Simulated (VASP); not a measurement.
# ZrN with AM05: from relaxation to properties, part 4 of 4

Wanted: the relaxed cell of ZrN and its properties. The start is a cell from a database of measured crystal structures.

VASP 6.6.1; AM05; plane waves and PAW (Zr_sv, N).

Still holding for the runs below: This run has no spin polarisation. Its electron count is odd, so without a moment it is a metal by construction.

So far. Step 6 (Total and projected DOS (AM05)): The finer mesh and the other smearing move the Fermi level by -0.13 eV from the 7×7×7 run, one measure of the sampling error in the zero of the bands above. Of the states within 0.3 eV of the Fermi level, the largest shares in the PAW spheres are Zr d 53 % and N p 14 %. The rest lies in smaller channels or between the spheres. The relaxed cell has a = 4.551 Å (conventional setting).

The database entry behind the starting cell differs from later determinations by our own check (an axis about 0.5 % long against later determinations), so it need not match the best structure at ambient conditions.

### 9. Independent-particle dielectric function (AM05)

LOPTICS sums transitions from filled to empty bands. NBANDS is raised for it.

The input, INCAR:

```
SYSTEM = ZrN
PREC = Accurate
ENCUT = 520
EDIFF = 1E-06
NELM = 100
ISMEAR = 0
SIGMA = 0.05
LREAL = .FALSE.
ALGO = Normal
GGA = AM
NBANDS = 24
LASPH = .TRUE.
LORBIT = 11
LWAVE = .FALSE.
LCHARG = .FALSE.
KPAR = 2
LOPTICS = .TRUE.
NEDOS = 1500
CSHIFT = 0.1
```

The input, POSCAR:

```
ZrN
1.0
    0.0000000000      2.2753608423      2.2753608423
    2.2753608423      0.0000000000      2.2753608423
    2.2753608423      2.2753608423      0.0000000000
Zr N
1 1
Direct
    0.5000000000      0.5000000000      0.5000000000
    0.0000000000      0.0000000000      0.0000000000
```

The input, KPOINTS:

```
Automatic mesh
0
Gamma
11 11 11
0 0 0
```

The projector-augmented-wave data sets are Zr_sv and N (PBE family, release 64).

Started as:

```bash
$ mpirun -np 2 vasp_std
```

What it wrote:

```text
[... set-up lines as in an earlier step ...]
 entering main loop
       N       E                     dE             d eps       ncg     rms          rms(c)
DAV:   1     0.117070932981E+03    0.11707E+03   -0.78508E+03  2688   0.692E+02
DAV:   2    -0.184087223839E+02   -0.13548E+03   -0.12720E+03  3312   0.234E+02
DAV:   3    -0.239824093491E+02   -0.55737E+01   -0.54491E+01  4008   0.406E+01
DAV:   4    -0.241830640955E+02   -0.20065E+00   -0.20059E+00  3064   0.532E+00
DAV:   5    -0.241858888601E+02   -0.28248E-02   -0.28248E-02  3288   0.551E-01    0.232E+01
DAV:   6    -0.211960047022E+02    0.29899E+01   -0.19566E+00  3464   0.160E+01    0.952E+00
DAV:   7    -0.210811932512E+02    0.11481E+00   -0.35831E-01  3136   0.423E+00    0.709E+00
DAV:   8    -0.210517438786E+02    0.29449E-01   -0.11730E-01  3680   0.248E+00    0.262E+00
DAV:   9    -0.210448762866E+02    0.68676E-02   -0.12544E-02  3024   0.940E-01    0.543E-01
DAV:  10    -0.210450612489E+02   -0.18496E-03   -0.13073E-03  3344   0.263E-01    0.297E-01
DAV:  11    -0.210449755329E+02    0.85716E-04   -0.78704E-05  3072   0.668E-02    0.284E-02
DAV:  12    -0.210449790273E+02   -0.34944E-05   -0.26626E-06  3568   0.129E-02    0.549E-03
DAV:  13    -0.210449790535E+02   -0.26184E-07   -0.31672E-07  1920   0.262E-03
   1 F= -.21044979E+02 E0= -.21044209E+02  d E =-.153951E-02
 optical routines
 imaginary and real dielectric function
 recalculating local potential from charge density
 direction            1
 direction            2
 direction            3
```

Run time: 11 s. Hardware: 2 MPI ranks of Intel Xeon 6975P-C (Granite Rapids), shared host; peak memory 0.35 GiB.

Parts of OUTCAR (step 9):

```text
   k-points           NKPTS =     56   k-points in BZ     NKDIM =     56   number of bands    NBANDS=     24

   NELECT =      17.0000    total number of electrons

 E-fermi :  12.0559

 k-point     1 :       0.0000    0.0000    0.0000
  band No.  band energies     occupation
    ...
      7       9.4621      2.00000
      8       9.4621      2.00000
      9      11.6985      2.00000
     10      11.6985      2.00000
     11      11.6985      2.00000
     12      13.7444      0.00000
     13      13.7444      0.00000
     14      15.1966      0.00000
     15      21.1986      0.00000
     16      35.0507      0.00000
    ...

  Total       -0.0174255     -0.0174255     -0.0174255     -0.0000000     -0.0000000      0.0000000
  in kB       -1.1849899     -1.1849899     -1.1849899     -0.0000000     -0.0000000      0.0000000
  external PRESSURE =      -1.1849899 kB  Pullay stress =       0.0000000 kB

 POSITION                                       TOTAL-FORCE (eV/Angst)
 -----------------------------------------------------------------------------------
      2.27536      2.27536      2.27536         0.000000      0.000000      0.000000
      0.00000      0.00000      0.00000        -0.000000     -0.000000     -0.000000
 -----------------------------------------------------------------------------------
    total drift:                                0.000000     -0.000000      0.000000

  FREE ENERGIE OF THE ION-ELECTRON SYSTEM (eV)
  ---------------------------------------------------
  free  energy   TOTEN  =       -21.0449790535 eV

  energy  without entropy=      -21.0434395402  energy(sigma->0) =      -21.04420930

 plasma frequency squared (from intraband transitions) (eV^2)
  --------------------------------------------------------------------------------------
     138.231       0.000      -0.000
       0.000     138.231       0.000
      -0.000       0.000     138.231

[... 7 parts as in an earlier step ...]

[... 9 further parts left out ...]
```

These are independent-particle spectra without excitons or local fields, and fine structure depends on the mesh and on CSHIFT. The intraband (Drude) part is not in this spectrum.

Numbers from this step:

* bands: 24
* irreducible k-points: 56
* free energy (TOTEN): -21.04 eV
* energy at zero smearing: -21.04 eV
* Fermi energy: 12.06 eV
* pressure: -0.1185 GPa

The imaginary dielectric function, xx has structure finer than the step of the table below, so its rows give means over 1 eV, whole bins alone (the curve runs from 0 to 25.0 eV). Peaks (eV: height): 0.1: 1170.

Table of imaginary dielectric function, xx by photon energy; means over each step:

```
photon energy (eV)  imaginary dielectric function, xx
                 1                               9.93
                 2                               1.39
                 3                              0.888
                 4                               2.69
                 5                               5.82
                 6                               8.24
                 7                               8.16
                 8                               8.20
                 9                               8.08
                10                               6.63
                11                               3.88
                12                               1.72
                13                               1.00
                14                              0.920
                15                               1.23
                16                               1.44
                17                               1.72
                18                               1.59
                19                               1.22
                20                               1.06
                21                              0.623
                22                              0.538
                23                              0.446
                24                              0.533
```

The real dielectric function, xx by photon energy:

```
photon energy (eV)  real dielectric function, xx
                 0                          1759
                 1                         -19.9
                 2                         0.605
                 3                          5.27
                 4                          8.61
                 5                          8.11
                 6                          6.32
                 7                          4.34
                 8                          1.33
                 9                         0.353
                10                         -3.49
                11                         -3.40
                12                         -2.58
                13                         -1.28
                14                        -0.119
                15                         0.271
                16                         0.545
                17                        0.0695
                18                       -0.0600
                19                       -0.0448
                20                        -0.113
                21                         0.104
                22                         0.389
                23                         0.591
                24                         0.666
```

### 10. Summary of results

```
relaxed volume                            : 11.78 Å³/atom
relaxed conventional cell a, b, c         : 4.551, 4.551, 4.551 Å
space group after relaxing, within 0.02 Å : Fm-3m (No. 225)
band gap                                  : none, a metal
DOS at the Fermi level                    : 0.673 states/eV/cell
shallowest level of the frozen cores      : Zr1 3d, 169.4 eV deep
highest zone-centre mode                  : 501 cm⁻¹
```

In words: With AM05, ZrN relaxes to 11.78 Å³/atom in space group Fm-3m (held by the symmetry of the run) and comes out as a metal. Against the listed cell the volume lies -3.2 %. Bands along the symmetry lines (AM05): Of the bands kept, 3 cross the Fermi level on this path. Vibrations at Γ (AM05): The highest mode in this list at Γ, 501.3 cm⁻¹, is mostly motion of N (87 % of the kinetic energy). Spin-orbit coupling is left out; it would split some degenerate bands. The k-sampling is coarse for a metal, so the Fermi level, pressures and the shape of the cell carry errors. With an odd electron count and no spin the cell is a metal by construction. Modes at Γ alone can't show that the crystal is stable at other wave vectors. No search among competing phases was made, and a listed structure need not be the one stable at ambient conditions. All values are for a static lattice at zero temperature.

[Lines on the potential files, build, host, timing and source positions are cut from VASP's logs without a mark.]

[Logs are printed without paths, hosts, clocks, repeated set-up lines and the standing remarks that a program may print on its own settings, such as how far it seeks lower states.]

[Hosts, paths, dates, database ids (printed as entryN), source tags and the programs' standing remarks are cut or masked in the printed files.]

[A measured line is paired with the nearest computed mode of its activity, which favours agreement.]

[In band tables of VASP the shares of atoms and orbitals are scaled to a sum of 1 inside the atoms' spheres.]
